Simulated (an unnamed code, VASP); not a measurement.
# RbCo2Se2: VASP beside the unnamed code

Aim: how closely do two programs agree when they are given the same cell, functional and k mesh? The cell comes out of the VASP series on this material, whose earlier steps may have relaxed, scaled or displaced it; both programs get it as it stands.

Calculated with the unnamed code; plane waves, with VASP 6.6.1 beside it; relaxation of cell and atoms at PBEsol.

### 1. The structure

It takes space group I4/mmm (No. 139, tetragonal). Conventional cell: a = 3.820 Å, b = 3.820 Å, c = 13.595 Å, α = 90.00°, β = 90.00°, γ = 90.00°. Rb has 8 Se at 3.42 Å and 4 Rb at 3.82 Å nearest. Nearest to Se lie 4 Co at 2.31 Å and 4 Rb at 3.42 Å. Nearest to Co lie 4 Se at 2.31 Å. Farther neighbours and most contacts between anions are not listed.

### 2. VASP: relaxation of cell and atoms, PBEsol

The relaxed volume is the usual yardstick between codes: its relative difference is about their pressure difference at one cell divided by the bulk modulus.

Lines of VASP's logs that name or quote its potential files are left out.

Input file INCAR:

```
SYSTEM = RbCo2Se2
PREC = Accurate
ENCUT = 450
EDIFF = 1E-06
NELM = 100
ISMEAR = 1
SIGMA = 0.15
LREAL = .FALSE.
ALGO = Normal
GGA = PS
NBANDS = 31
ISPIN = 2
MAGMOM = 0 0 0 2 2
LMAXMIX = 4
LORBIT = 11
LWAVE = .FALSE.
LCHARG = .FALSE.
KPAR = 8
IBRION = 2
NSW = 50
ISIF = 3
EDIFFG = -0.006
```

Input file POSCAR:

```
RbCo2Se2
1.0
   -1.9101273916      1.9101273916      6.7974383588
    1.9101273916     -1.9101273916      6.7974383588
    1.9101273916      1.9101273916     -6.7974383588
Rb Se Co
1 2 2
Direct
    0.0000000000      0.0000000000      0.0000000000
    0.6540741068      0.6540741068      0.0000000000
    0.3459258932      0.3459258932      0.0000000000
    0.2500000000      0.7500000000      0.5000000000
    0.7500000000      0.2500000000      0.5000000000
```

Input file KPOINTS:

```
Automatic mesh
0
Gamma
10 10 10
0 0 0
```

Potentials, in the order of the species: Rb_sv, Se and Co (PBE family, release 64).

The run is started by

```sh
mpirun -np 8 vasp_std
```

Numbers of over 12 decimals in the logs are rounded to 6 here.

The program printed:

```text
[banner, memory and clock lines left out]
running    8 mpi-ranks, on    1 nodes
 distrk:  each k-point on    1 cores,    8 groups
 distr:  one band on    1 cores,    1 groups

 POSCAR found type information on POSCAR RbSeCo
 POSCAR found :  3 types and       5 ions
|                                                                             |
|           W    W    AA    RRRRR   N    N  II  N    N   GGGG   !!!           |
|           W    W   A  A   R    R  NN   N  II  NN   N  G    G  !!!           |
|           W    W  A    A  R    R  N N  N  II  N N  N  G       !!!           |
|           W WW W  AAAAAA  RRRRR   N  N N  II  N  N N  G  GGG   !            |
|           WW  WW  A    A  R   R   N   NN  II  N   NN  G    G                |
|           W    W  A    A  R    R  N    N  II  N    N   GGGG   !!!           |
|                                                                             |
|     For optimal performance we recommend to set                             |
|       NCORE = 2 up to number-of-cores-per-socket                            |
|     NCORE specifies how many cores store one orbital (NPAR=cpu/NCORE).      |
|     This setting can greatly improve the performance of VASP for DFT.       |
|     The default, NCORE=1 might be grossly inefficient on modern             |
|     multi-core architectures or massively parallel machines. Do your        |
|     Unfortunately you need to use the default for GW and RPA                |
|     calculations (for HF NCORE is supported but not extensively tested      |
|     yet).                                                                   |
|                                                                             |

|                                                                             |
|               ----> ADVICE to this user running VASP <----                  |
|                                                                             |
|     You enforced a specific xc type in the INCAR file but a different       |
|     [... a line on the potential file left out ...]
|     I HOPE YOU KNOW WHAT YOU ARE DOING!                                     |
|                                                                             |

 LDA part: xc-table for (Slater+PW92), standard interpolation
 POSCAR, INCAR and KPOINTS ok, starting setup
 FFT: planning ... GRIDC
 FFT: planning ... GRID_SOFT
 FFT: planning ... GRID
 WAVECAR not read
 entering main loop
       N       E                     dE             d eps       ncg     rms          rms(c)
DAV:   1     0.275405115692E+03    0.27541E+03   -0.15209E+04 12648   0.113E+03
DAV:   2    -0.398523036622E+01   -0.27939E+03   -0.26300E+03 13167   0.277E+02
DAV:   3    -0.278421376871E+02   -0.23857E+02   -0.23333E+02 15617   0.941E+01
DAV:   4    -0.285997606668E+02   -0.75762E+00   -0.75453E+00 19766   0.161E+01
DAV:   5    -0.286178440827E+02   -0.18083E-01   -0.18077E-01 17293   0.195E+00    0.166E+01
DAV:   6    -0.310061570364E+02   -0.23883E+01   -0.27691E+01 15452   0.694E+01    0.215E+01
DAV:   7    -0.266092319099E+02    0.43969E+01   -0.14548E+01 15965   0.573E+01    0.503E+00
DAV:   8    -0.267113565850E+02   -0.10212E+00   -0.11899E+00 16717   0.530E+00    0.259E+00
DAV:   9    -0.266872281340E+02    0.24128E-01   -0.10193E-01 19534   0.328E+00    0.835E-01
DAV:  10    -0.266864828384E+02    0.74530E-03   -0.14190E-02 18548   0.707E-01    0.364E-01
DAV:  11    -0.266866085019E+02   -0.12566E-03   -0.22141E-03 18785   0.365E-01    0.187E-01
DAV:  12    -0.266867217424E+02   -0.11324E-03   -0.27150E-04 16867   0.120E-01    0.703E-02
DAV:  13    -0.266867658546E+02   -0.44112E-04   -0.46267E-05 18178   0.635E-02    0.424E-02
DAV:  14    -0.266867773641E+02   -0.11509E-04   -0.13834E-05 16048   0.250E-02    0.154E-02
DAV:  15    -0.266867779050E+02   -0.54091E-06   -0.38867E-06 15190   0.162E-02
   1 F= -.26686778E+02 E0= -.26686800E+02  d E =-.266868E+02  mag=     1.8239
 curvature:   0.00 expect dE= 0.000E+00 dE for cont linesearch  0.000E+00
 trial: gam= 0.00000 g(F)=  0.261E-05 g(S)=  0.698E-07 ort = 0.000E+00 (trialstep = 0.100E+01)
 search vector abs. value=  0.268E-05
 reached required accuracy - stopping structural energy minimisation
```

From OUTCAR (step 2):

```text
ion  position               nearest neighbor table
   1  0.000  0.000  0.000-   2 3.42   3 3.42   2 3.42   3 3.42   3 3.42   2 3.42   2 3.42   3 3.42
                             4 3.90   4 3.90   5 3.90   5 3.90   5 3.90   4 3.90   4 3.90   5 3.90
   2  0.654  0.654  0.000-   4 2.31   5 2.31   4 2.31   5 2.31   1 3.42   1 3.42   1 3.42   1 3.42

  LATTYP: Found a body centered tetragonal cell.
 ALAT       =     3.8202547832
 C/A-ratio  =     3.5586309001

 Subroutine GETGRP returns: Found 16 space group operations
 (whereof 16 operations were pure point group operations)

The static configuration has the point symmetry D_4h.

 Found    102 irreducible k-points:

   k-points           NKPTS =    102   k-points in BZ     NKDIM =    102   number of bands    NBANDS=     31

   dimension x,y,z NGX =    54 NGY =   54 NGZ =   54
   dimension x,y,z NGXF=   108 NGYF=  108 NGZF=  108

   ENCUT  =  450.0 eV  33.07 Ry    5.75 a.u.  12.65 12.65 12.65*2*pi/ulx,y,z

   NELECT =      39.0000    total number of electrons

 k-points in reciprocal lattice and weights: Automatic mesh
   0.00000000  0.00000000  0.00000000       0.001
   0.10000000  0.00000000 -0.00000000       0.008
   0.20000000  0.00000000 -0.00000000       0.008
   0.30000000  0.00000000 -0.00000000       0.008
   0.40000000  0.00000000 -0.00000000       0.008
   0.50000000  0.00000000 -0.00000000       0.004
   0.10000000  0.10000000  0.00000000       0.008
   0.20000000  0.10000000  0.00000000       0.016
   0.30000000  0.10000000 -0.00000000       0.016
[...]
-0.40000000 -0.40000000  0.40000000       0.002
   0.50000000  0.50000000  0.50000000       0.001

 average (electrostatic) potential at core
       1 -34.3480       2 -53.7428       3 -53.7428       4 -82.8532       5 -82.8532

 E-fermi :   5.3927

 spin component 1
 k-point     1 :       0.0000    0.0000    0.0000
  band No.  band energies     occupation
    ...
     15       3.7176      1.00000
     16       4.2441      1.00000
     17       4.4340      1.00000
     18       4.4340      1.00000
     19       4.7107      1.00000
     20       5.8635     -0.00004
     21       6.5091     -0.00000
     22       6.5091     -0.00000
     23       6.9419     -0.00000
     24       7.9244     -0.00000
    ...

 k-point     2 :       0.1000    0.0000   -0.0000
  band No.  band energies     occupation
    ...
     15       3.7018      1.00000
     16       4.1882      1.00000
     17       4.2605      1.00000
     18       4.3107      1.00000
     19       4.8243      1.00000
     20       5.8048     -0.00036
     21       6.0309     -0.00000
     22       6.4675     -0.00000
     23       7.4468     -0.00000
     24       8.3207     -0.00000
    ...

 k-point     3 :       0.2000    0.0000   -0.0000
  band No.  band energies     occupation
    ...
     15       3.7171      1.00000
     16       4.0067      1.00000
     17       4.0279      1.00000
     18       4.0753      1.00000
     19       5.0352      1.00192
     20       5.4394      0.25011
     21       5.8155     -0.00025
     22       6.3560     -0.00000
     23       8.1080     -0.00000
     24       8.8603      0.00000
    ...

 k-point     4 :       0.3000    0.0000   -0.0000
  band No.  band energies     occupation
    ...
     16       3.7833      1.00000
     17       3.7959      1.00000
     18       3.8379      1.00000
     19       5.2353      1.02951
     20       5.2909      0.95212
     21       5.6697     -0.01271
     22       6.2034     -0.00000
     23       8.7418      0.00000
     24       8.8872      0.00000
     25       9.2442      0.00000
    ...

 k-point     5 :       0.4000    0.0000   -0.0000
  band No.  band energies     occupation
    ...
     15       3.4492      1.00000
     16       3.5344      1.00000
     17       3.6350      1.00000
     18       3.6963      1.00000
     19       5.2574      1.01173
     20       5.5309     -0.01492
     21       5.5575     -0.03259
     22       6.0347     -0.00000
     23       8.3951      0.00000
     24       9.1661      0.00000
    ...

 k-point     6 :       0.5000    0.0000   -0.0000
  band No.  band energies     occupation
    ...
     15       3.3560      1.00000
     16       3.3588      1.00000
     17       3.6021      1.00000
     18       3.6288      1.00000
     19       5.3680      0.63699
     20       5.4076      0.41619
     21       5.7351     -0.00289
     22       5.9010     -0.00001
     23       8.1852     -0.00000
     24       9.2174      0.00000
    ...

  Total        0.0014111      0.0014111      0.0018043      0.0000000      0.0000000      0.0000000
  in kB        0.0227894      0.0227894      0.0291393      0.0000000      0.0000000      0.0000000
  external PRESSURE =       0.0249060 kB  Pullay stress =       0.0000000 kB

  energy-cutoff  :      450.00
  volume of cell :       99.20
      direct lattice vectors                 reciprocal lattice vectors
    -1.910127392  1.910127392  6.797438359     0.000000000  0.261762646  0.073557122
     1.910127392 -1.910127392  6.797438359     0.261762646  0.000000000  0.073557122
     1.910127392  1.910127392 -6.797438359     0.261762646  0.261762646  0.000000000

 POSITION                                       TOTAL-FORCE (eV/Angst)
 -----------------------------------------------------------------------------------
      0.00000      0.00000      0.00000         0.000000      0.000000      0.000000
      0.00000      0.00000      8.89206        -0.000000     -0.000000      0.005205
      0.00000      0.00000      4.70282         0.000000      0.000000     -0.005205
      1.91013     -0.00000      3.39872         0.000000      0.000000      0.000000
     -0.00000      1.91013      3.39872         0.000000      0.000000     -0.000000
 -----------------------------------------------------------------------------------
    total drift:                               -0.000000      0.000000     -0.000000

  FREE ENERGIE OF THE ION-ELECTRON SYSTEM (eV)
  ---------------------------------------------------
  free  energy   TOTEN  =       -26.6867779050 eV

  energy  without entropy=      -26.6868453134  energy(sigma->0) =      -26.68680037

 reached required accuracy - stopping structural energy minimisation

 total charge
# of ion       s       p       d       tot
------------------------------------------
    1        1.942   5.340   0.047   7.330
    2        1.439   2.376   0.103   3.918
    3        1.439   2.376   0.103   3.918
    4        0.398   0.491   7.472   8.361
    5        0.398   0.491   7.472   8.361
--------------------------------------------------
tot          5.615  11.074  15.198  31.886

 magnetization (x)
# of ion       s       p       d       tot
------------------------------------------
    1        0.003   0.002   0.004   0.009
    2        0.003   0.039   0.000   0.041
    3        0.003   0.039   0.000   0.041
    4        0.007   0.011   0.785   0.803
    5        0.007   0.011   0.785   0.803
--------------------------------------------------
tot          0.022   0.101   1.575   1.698

[... 6 further parts left out ...]
```

CONTCAR:

```
RbCo2Se2
   1.00000000000000
    -1.9101273915999999    1.9101273915999999    6.7974383588000000
     1.9101273915999999   -1.9101273915999999    6.7974383588000000
     1.9101273915999999    1.9101273915999999   -6.7974383588000000
  Rb              Se              Co
     1     2     2
Direct
     0.0000000000000000    0.0000000000000000    0.0000000000000000
     0.6540741068000031    0.6540741068000031    0.0000000000000000
     0.3459258931999969    0.3459258931999969    0.0000000000000000
     0.2500000000000000    0.7500000000000000    0.5000000000000000
     0.7500000000000000    0.2500000000000000    0.5000000000000000
```

The run keeps the 16 symmetry operations of its start, so it cannot find a distortion of lower symmetry.

(Continued in part 2 of 2.)

[Lines on the potential files, build, host, timing and source positions are cut from VASP's logs without a mark.]

[Logs are printed without paths, hosts, clocks, repeated set-up lines and the standing remarks that a program may print on its own settings, such as how far it seeks lower states.]

[Hosts, paths, dates, database ids (printed as entryN), source tags and the programs' standing remarks are cut or masked in the printed files.]
